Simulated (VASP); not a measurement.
# A VASP study of Sn4Pd (PBE + D3(BJ)): structure first, properties next, part 2 of 6

Aim: relax Sn4Pd with PBE + D3(BJ), compute its properties on that cell and hold them against experiment. The start is a cell from a database of measured crystal structures.

VASP 6.6.1, plane waves and PAW; the level of theory is named at each step.

Still holding for the runs below: The k-mesh is coarse for a metal.

So far: The starting structure; First try; Relaxing cell and atoms (PBE + D3(BJ)).

## (3) Relaxing cell and atoms (PBE + D3(BJ)) (continued)

Level of this step: PBE with D3(BJ); plane waves and PAW (Sn_d, Pd) (VASP).

Step by step:

```tsv
step	energy less that of the first step (eV)	largest force (eV/Å)	pressure (GPa)	volume (Å³)
1	0.0000	0.2166	0.88	235.53
2	-0.0199	0.1378	-0.70	239.96
3	-0.0207	0.1506	-0.44	239.21
4	-0.0296	0.0950	-0.18	238.12
5	-0.0312	0.0850	0.03	237.36
6	-0.0337	0.0525	0.03	237.21
7	-0.0343	0.0445	0.04	237.09
8	-0.0350	0.0331	-0.01	237.32
9	-0.0354	0.0216	-0.08	237.57
10	-0.0355	0.0168	-0.11	237.68
11	-0.0358	0.0113	0.05	237.21
12	-0.0358	0.0115	0.04	237.27
13	-0.0359	0.0080	0.02	237.36
```

```tsv
cell as run	before	after	change
a (Å)	6.389	6.335	-0.8 %
b (Å)	6.567	6.630	+1.0 %
c (Å)	6.567	6.630	+1.0 %
α (°)	58.74	58.46	-0.5 %
volume (Å³/atom)	23.55	23.74	+0.8 %
```

The atoms that moved most (Å, as changes of fractional coordinates times the final cell):

```tsv
atom	dx	dy	dz	length
Pd10	0.000	0.000	0.039	0.039
Pd9	0.000	0.000	0.039	0.039
Sn5	0.001	0.022	-0.023	0.032
Sn6	-0.001	-0.022	-0.023	0.032
Sn7	-0.001	0.022	-0.023	0.032
Sn8	0.001	-0.022	-0.023	0.032
Sn2	0.003	-0.013	0.004	0.014
Sn1	-0.003	0.013	0.004	0.014
```

Final coordinates:

```xyz
10
Lattice="6.3351 0.0000 0.0000 0.0000 3.2378 5.7858 0.0000 -3.2378 5.7858" Properties=species:S:1:pos:R:3 pbc="T T T"
Sn    1.0755   -1.1001    7.3070
Sn    5.2597    1.1001    7.3070
Sn    2.0921    2.1377    7.3070
Sn    4.2430   -2.1377    7.3070
Sn    2.0937   -2.1396    4.3461
Sn    4.2415    2.1396    4.3461
Sn    1.0739    1.0982    4.3461
Sn    5.2612   -1.0982    4.3461
Pd    0.0000    0.0000    0.0387
Pd    3.1676    0.0000    5.8246
```

This step gave:

```
electrons                       : 132
bands                           : 81
irreducible k-points            : 14
symmetry operations             : 4
free energy (TOTEN)             : -47.91 eV
energy at zero smearing         : -47.91 eV
Fermi energy                    : 8.825 eV
pressure                        : 0.01755 GPa
metallic                        : yes
SCF cycles over all ionic steps : 107
```

It ends with a largest force of 0.008 eV/Å and a pressure of 0.02 GPa. The volume lies +0.8 % from that of the database's start.

## (4) Density, ELF and potential (PBE + D3(BJ))

The relaxed cell gets a fresh self-consistent run, on a basis set for its own volume, to fix the density and to check the remaining stress.

INCAR

```
SYSTEM = Sn4Pd
PREC = Accurate
ENCUT = 400
EDIFF = 1E-06
NELM = 100
ISMEAR = 1
SIGMA = 0.2
LREAL = .FALSE.
ALGO = Normal
GGA = PE
IVDW = 12
NBANDS = 81
LASPH = .TRUE.
LORBIT = 11
LWAVE = .FALSE.
LCHARG = .TRUE.
NCORE = 2
ISIF = 2
LELF = .TRUE.
LVHAR = .TRUE.
```

POSCAR

```
Sn4Pd
1.0
    3.2378176200     -5.7858498800      0.0000000000
    3.2378176200      5.7858498800      0.0000000000
    0.0000000000      0.0000000000      6.3351411800
Sn Pd
8 2
Direct
    0.0417792750      0.2979906100      0.8302381140
    0.7020093900      0.9582207250      0.1697618860
    0.5417792750      0.7979906100      0.6697618860
    0.2020093900      0.4582207250      0.3302381140
    0.4582207250      0.2020093900      0.6697618860
    0.7979906100      0.5417792750      0.3302381140
    0.9582207250      0.7020093900      0.8302381140
    0.2979906100      0.0417792750      0.1697618860
    0.5000000000      0.5000000000      0.0000000000
    0.0000000000      0.0000000000      0.5000000000
```

KPOINTS

```
Automatic mesh
0
Gamma
4 4 3
0 0 0
```

Potentials, in the order of the species: Sn_d and Pd (PBE family, release 64).

The cell reached was symmetrised within 0.01 Å before this step, which raises the operations from 4 to 8, which the run then keeps.

Launch:

```bash
mpirun -np 8 vasp_std
```

What it wrote:

```text
[banner, memory and clock lines left out]
running    8 mpi-ranks, on    1 nodes
 distrk:  each k-point on    8 cores,    1 groups
 distr:  one band on    2 cores,    4 groups

 POSCAR found type information on POSCAR SnPd
 POSCAR found :  2 types and      10 ions
 LDA part: xc-table for (Slater+PW92), standard interpolation
|                                                                             |
|           W    W    AA    RRRRR   N    N  II  N    N   GGGG   !!!           |
|           W    W   A  A   R    R  NN   N  II  NN   N  G    G  !!!           |
|           W    W  A    A  R    R  N N  N  II  N N  N  G       !!!           |
|           W WW W  AAAAAA  RRRRR   N  N N  II  N  N N  G  GGG   !            |
|           WW  WW  A    A  R   R   N   NN  II  N   NN  G    G                |
|           W    W  A    A  R    R  N    N  II  N    N   GGGG   !!!           |
|                                                                             |
|     The number of bands has been changed from the values supplied in        |
|     The orbitals not found in the WAVECAR file will be initialized with     |
|     random numbers, which is usually adequate. For correlated               |
|     calculations, however, you should redo the groundstate calculation.     |
|     I found NBANDS = 81. Now, NBANDS = 84.                                  |
|                                                                             |

 POSCAR, INCAR and KPOINTS ok, starting setup
 FFT: planning ... GRIDC
 FFT: planning ... GRID_SOFT
 FFT: planning ... GRID
 WAVECAR not read
 entering main loop
       N       E                     dE             d eps       ncg     rms          rms(c)
DAV:   1     0.156110709137E+04    0.15611E+04   -0.51306E+04  2532   0.218E+03
DAV:   2     0.243263323978E+03   -0.13178E+04   -0.12753E+04  2352   0.646E+02
DAV:   3    -0.239136895517E+02   -0.26718E+03   -0.25654E+03  2476   0.223E+02
DAV:   4    -0.435214532684E+02   -0.19608E+02   -0.19216E+02  2744   0.660E+01
DAV:   5    -0.441009329202E+02   -0.57948E+00   -0.57799E+00  2704   0.118E+01    0.906E+00
DAV:   6    -0.437133194112E+02    0.38761E+00   -0.14500E+00  2708   0.603E+00    0.444E+00
DAV:   7    -0.436006149823E+02    0.11270E+00   -0.41055E-01  2620   0.416E+00    0.280E+00
DAV:   8    -0.435451737381E+02    0.55441E-01   -0.19206E-01  2552   0.212E+00    0.399E-01
DAV:   9    -0.435443169535E+02    0.85678E-03   -0.22966E-02  2996   0.882E-01    0.243E-01
DAV:  10    -0.435441064076E+02    0.21055E-03   -0.36405E-03  3104   0.284E-01    0.544E-02
DAV:  11    -0.435440853531E+02    0.21054E-04   -0.29963E-04  2612   0.895E-02    0.353E-02
DAV:  12    -0.435440931613E+02   -0.78082E-05   -0.50791E-05  2568   0.345E-02    0.851E-03
DAV:  13    -0.435440904180E+02    0.27433E-05   -0.75520E-06  2132   0.162E-02    0.399E-03
DAV:  14    -0.435440896110E+02    0.80698E-06   -0.80804E-07  1376   0.394E-03
   1 F= -.47913778E+02 E0= -.47915278E+02  d E =0.449861E-02
```

It took 16 s on 8 MPI ranks of Intel Xeon 6975P-C (Granite Rapids), shared host; peak memory 1.3 GiB; 2 min of CPU time.

From OUTCAR (step 4):

```text
  LATTYP: Found a base centered orthorhombic cell.
 ALAT       =     6.4756352400
 B/A-ratio  =     1.7869597856
 C/A-ratio  =     0.9783042042

 Subroutine GETGRP returns: Found  8 space group operations
 (whereof  4 operations were pure point group operations)

The static configuration has the point symmetry D_2 .
 The point group associated with its full space group is D_2h.

 Found     14 irreducible k-points:

   k-points           NKPTS =     14   k-points in BZ     NKDIM =     14   number of bands    NBANDS=     84

   dimension x,y,z NGX =    48 NGY =   48 NGZ =   42
   dimension x,y,z NGXF=    96 NGYF=   96 NGZF=   84

   ENCUT  =  400.0 eV  29.40 Ry    5.42 a.u.  10.81 10.81 10.33*2*pi/ulx,y,z

   NELECT =     132.0000    total number of electrons

 E-fermi :   8.8238

 k-point     1 :       0.0000    0.0000    0.0000
  band No.  band energies     occupation
    ...
     65       7.9555      2.00000
     66       8.3732      2.00650
     67       8.5993      2.06720
     68       8.6871      1.90796
     69       8.7596      1.51328
     70       9.0969     -0.06591
     71       9.7961     -0.00000
     72      12.0411     -0.00000
     73      12.4348     -0.00000
     74      13.2428      0.00000
    ...

 k-point     2 :       0.2500    0.0000    0.0000
  band No.  band energies     occupation
    ...
     63       6.7560      2.00000
     64       7.3198      2.00000
     65       7.5367      2.00000
     66       8.5580      2.06801
     67       8.8448      0.82323
     68       9.3600     -0.00099
     69       9.8876     -0.00000
     70       9.9767     -0.00000
     71      10.6365     -0.00000
     72      10.9490     -0.00000
    ...

 Edisp (eV)   -4.36969

  Total      -0.00446     0.09698    -0.09969     0.00000     0.00000     0.00000
  in kB      -0.03007     0.65461    -0.67288     0.00000     0.00000     0.00000
  external pressure =       -0.02 kB  Pullay stress =        0.00 kB

  energy-cutoff  :      400.00
  volume of cell :      237.36
      direct lattice vectors                 reciprocal lattice vectors
     3.237817620 -5.785849880  0.000000000     0.154425004 -0.086417728  0.000000000
     3.237817620  5.785849880  0.000000000     0.154425004  0.086417728  0.000000000
     0.000000000  0.000000000  6.335141180     0.000000000  0.000000000  0.157849679

 POSITION                                       TOTAL-FORCE (eV/Angst)
 -----------------------------------------------------------------------------------
      1.10011      1.48240      5.25968        -0.009250     -0.013927      0.004561
      5.37552      1.48240      1.07547         0.009250     -0.013927     -0.004561
      4.33793      1.48240      4.24304        -0.009250     -0.013927     -0.004561
      2.13770      1.48240      2.09211         0.009250     -0.013927      0.004561
      2.13770     -1.48240      4.24304         0.009250      0.013927     -0.004561
      4.33793     -1.48240      2.09211        -0.009250      0.013927      0.004561
      5.37552     -1.48240      5.25968         0.009250      0.013927      0.004561
      1.10011     -1.48240      1.07547        -0.009250      0.013927     -0.004561
      3.23782      0.00000      0.00000         0.000000      0.000000     -0.000000
      0.00000      0.00000      3.16757         0.000000     -0.000000     -0.000000
 -----------------------------------------------------------------------------------
    total drift:                                0.000000      0.000000      0.000000

  FREE ENERGIE OF THE ION-ELECTRON SYSTEM (eV)
  ---------------------------------------------------
  free  energy   TOTEN  =       -47.9137781103 eV

  energy  without entropy=      -47.9182767201  energy(sigma->0) =      -47.91527765

 total charge
# of ion       s       p       d       tot
------------------------------------------
    1        1.235   1.001   9.992  12.227
    2        1.235   1.001   9.992  12.227
    3        1.235   1.001   9.992  12.227
    4        1.235   1.001   9.992  12.227
    5        1.235   1.001   9.992  12.227
    6        1.235   1.001   9.992  12.227
    7        1.235   1.001   9.992  12.227
    8        1.235   1.001   9.992  12.227
    9        0.489   0.520   8.568   9.577
   10        0.489   0.520   8.568   9.577
--------------------------------------------------
tot         10.861   9.044  97.069 116.974

[... 7 further parts left out ...]
```

Numbers from this step:

* SCF cycles: 14
* bands: 84
* symmetry operations: 8
* energy at zero smearing: -47.92 eV
* Fermi energy: 8.824 eV
* pressure: -0.001611 GPa

Valence electrons inside each PAW sphere by angular momentum. Sphere charges, by row:

```tsv
atom	s (e)	p (e)	d (e)	tot (e)
Sn1	1.235	1.001	9.992	12.23
Sn2	1.235	1.001	9.992	12.23
Sn3	1.235	1.001	9.992	12.23
Sn4	1.235	1.001	9.992	12.23
Sn5	1.235	1.001	9.992	12.23
Sn6	1.235	1.001	9.992	12.23
Sn7	1.235	1.001	9.992	12.23
Sn8	1.235	1.001	9.992	12.23
Pd9	0.489	0.52	8.568	9.577
Pd10	0.489	0.52	8.568	9.577
```

Electrostatic potential energy in the ab plane of the cell as run, not the conventional one, at fractional z = 0.170, with atoms of Sn within 0.2 Å of it. With pseudopotentials it is smooth inside the atoms' cores, unlike the true potential.

Values in eV, 10 rows by 16 columns, each cell a mean:
```
  1  -3 -26 -57 -62 -38 -10  -2  -7 -47 -86 -88 -71 -26  -2   2
  1  -1  -5  -8  -5  -1   1  -1 -11 -39 -54 -40 -15  -1   2   2
  1   1   2   2   2   2   2   0  -2  -4  -4  -1   0   0   0   0
  1   2   2   0   0   0   1   1   0   0   0  -1  -4  -7  -5  -1
  2   1  -3  -7  -7  -3  -2  -3  -5  -3  -2  -5 -13 -12  -5   0
  1  -3 -10 -13  -7  -2  -2  -3  -2  -1  -2  -4  -5  -2   1   2
  0  -2  -4  -3   0   0   0   0   1   1   1   1   1   2   2   2
  1   1   1   0  -2  -9 -12  -7  -1   1   2   2   1   1   1   1
  2   2  -1 -15 -48 -70 -64 -28  -3   0  -2 -10 -19 -16  -5   0
  2  -1 -17 -64 -88 -88 -60 -14  -2  -9 -42 -72 -77 -49 -10   0
```
Columns run along a (6.6 Å; values clipped at the 3rd and 97th percentile), rows up along b (6.6 Å). Atoms in or near the plane, at fractional coordinates: Sn at (0.70, 0.96), Sn at (0.30, 0.04).

Valence density in the ab plane of the cell as run, not the conventional one, at fractional z = 0.170, with atoms of Sn within 0.2 Å of it. It is the smooth field of the valence electrons, not physical close to the nuclei.

Values in units of 1e0 e/Å³, 10 rows by 16 columns, each cell a mean:
```
0.1 0.2 0.8 2.7 3.5 1.7 0.4 0.2 0.4 2.0 7.0 9.4 4.8 1.0 0.2 0.1
0.1 0.2 0.3 0.3 0.3 0.2 0.1 0.2 0.4 1.4 2.6 1.8 0.6 0.2 0.1 0.1
0.1 0.1 0.1 0.1 0.1 0.1 0.1 0.1 0.2 0.3 0.3 0.2 0.2 0.1 0.1 0.1
0.1 0.1 0.1 0.1 0.1 0.2 0.2 0.2 0.2 0.3 0.2 0.2 0.3 0.3 0.3 0.2
0.1 0.1 0.2 0.3 0.3 0.3 0.3 0.3 0.4 0.4 0.3 0.4 0.5 0.4 0.3 0.2
0.1 0.2 0.4 0.5 0.4 0.3 0.3 0.4 0.3 0.3 0.2 0.3 0.3 0.2 0.1 0.1
0.1 0.2 0.3 0.2 0.2 0.2 0.2 0.2 0.2 0.2 0.1 0.1 0.1 0.1 0.1 0.1
0.1 0.1 0.1 0.1 0.2 0.4 0.5 0.3 0.2 0.1 0.1 0.1 0.1 0.1 0.1 0.1
0.1 0.1 0.2 0.6 2.5 4.6 3.2 0.9 0.3 0.2 0.2 0.4 0.7 0.5 0.3 0.2
0.1 0.2 0.6 3.6 9.0 8.7 3.2 0.6 0.3 0.4 1.9 5.2 5.2 2.0 0.4 0.1
```
Columns run along a (6.6 Å), rows up along b (6.6 Å). Atoms in or near the plane, at fractional coordinates: Sn at (0.70, 0.96), Sn at (0.30, 0.04).

ELF in the ab plane of the cell as run, not the conventional one, at fractional z = 0.170, with atoms of Sn within 0.2 Å of it. It is the smooth field of the valence electrons, not physical close to the nuclei.

Values, 10 rows by 16 columns, each cell a mean:
```
0.24 0.34 0.42 0.31 0.28 0.37 0.44 0.50 0.44 0.37 0.13 0.17 0.21 0.37 0.29 0.20
0.25 0.33 0.37 0.38 0.36 0.32 0.33 0.37 0.39 0.39 0.31 0.33 0.34 0.26 0.18 0.16
0.23 0.23 0.22 0.19 0.16 0.17 0.22 0.31 0.34 0.35 0.34 0.32 0.29 0.26 0.24 0.23
0.28 0.22 0.23 0.26 0.29 0.32 0.32 0.29 0.27 0.27 0.29 0.34 0.35 0.35 0.33 0.31
0.34 0.35 0.36 0.38 0.38 0.37 0.33 0.27 0.27 0.28 0.33 0.38 0.40 0.39 0.36 0.36
0.35 0.35 0.38 0.40 0.38 0.35 0.29 0.26 0.26 0.31 0.36 0.37 0.36 0.35 0.33 0.31
0.28 0.30 0.32 0.33 0.33 0.31 0.30 0.30 0.30 0.30 0.28 0.25 0.22 0.19 0.19 0.23
0.21 0.20 0.22 0.26 0.31 0.36 0.37 0.36 0.33 0.27 0.19 0.19 0.23 0.26 0.27 0.25
0.19 0.17 0.25 0.34 0.30 0.22 0.27 0.42 0.39 0.41 0.37 0.39 0.40 0.41 0.36 0.31
0.20 0.27 0.37 0.26 0.14 0.14 0.30 0.45 0.51 0.46 0.37 0.21 0.18 0.36 0.38 0.29
```
Columns run along a (6.6 Å), rows up along b (6.6 Å). Atoms in or near the plane, at fractional coordinates: Sn at (0.70, 0.96), Sn at (0.30, 0.04).

The pressure is 0.00 GPa and the largest force 0.017 eV/Å.

(Continued in part 3 of 6.)

[Lines on the potential files, build, host, timing and source positions are cut from VASP's logs without a mark.]

[Logs are printed without paths, hosts, clocks, repeated set-up lines and the standing remarks that a program may print on its own settings, such as how far it seeks lower states.]

[Hosts, paths, dates, database ids (printed as entryN), source tags and the programs' standing remarks are cut or masked in the printed files.]

[A measured line is paired with the nearest computed mode of its activity, which favours agreement.]

[In band tables of VASP the shares of atoms and orbitals are scaled to a sum of 1 inside the atoms' spheres.]
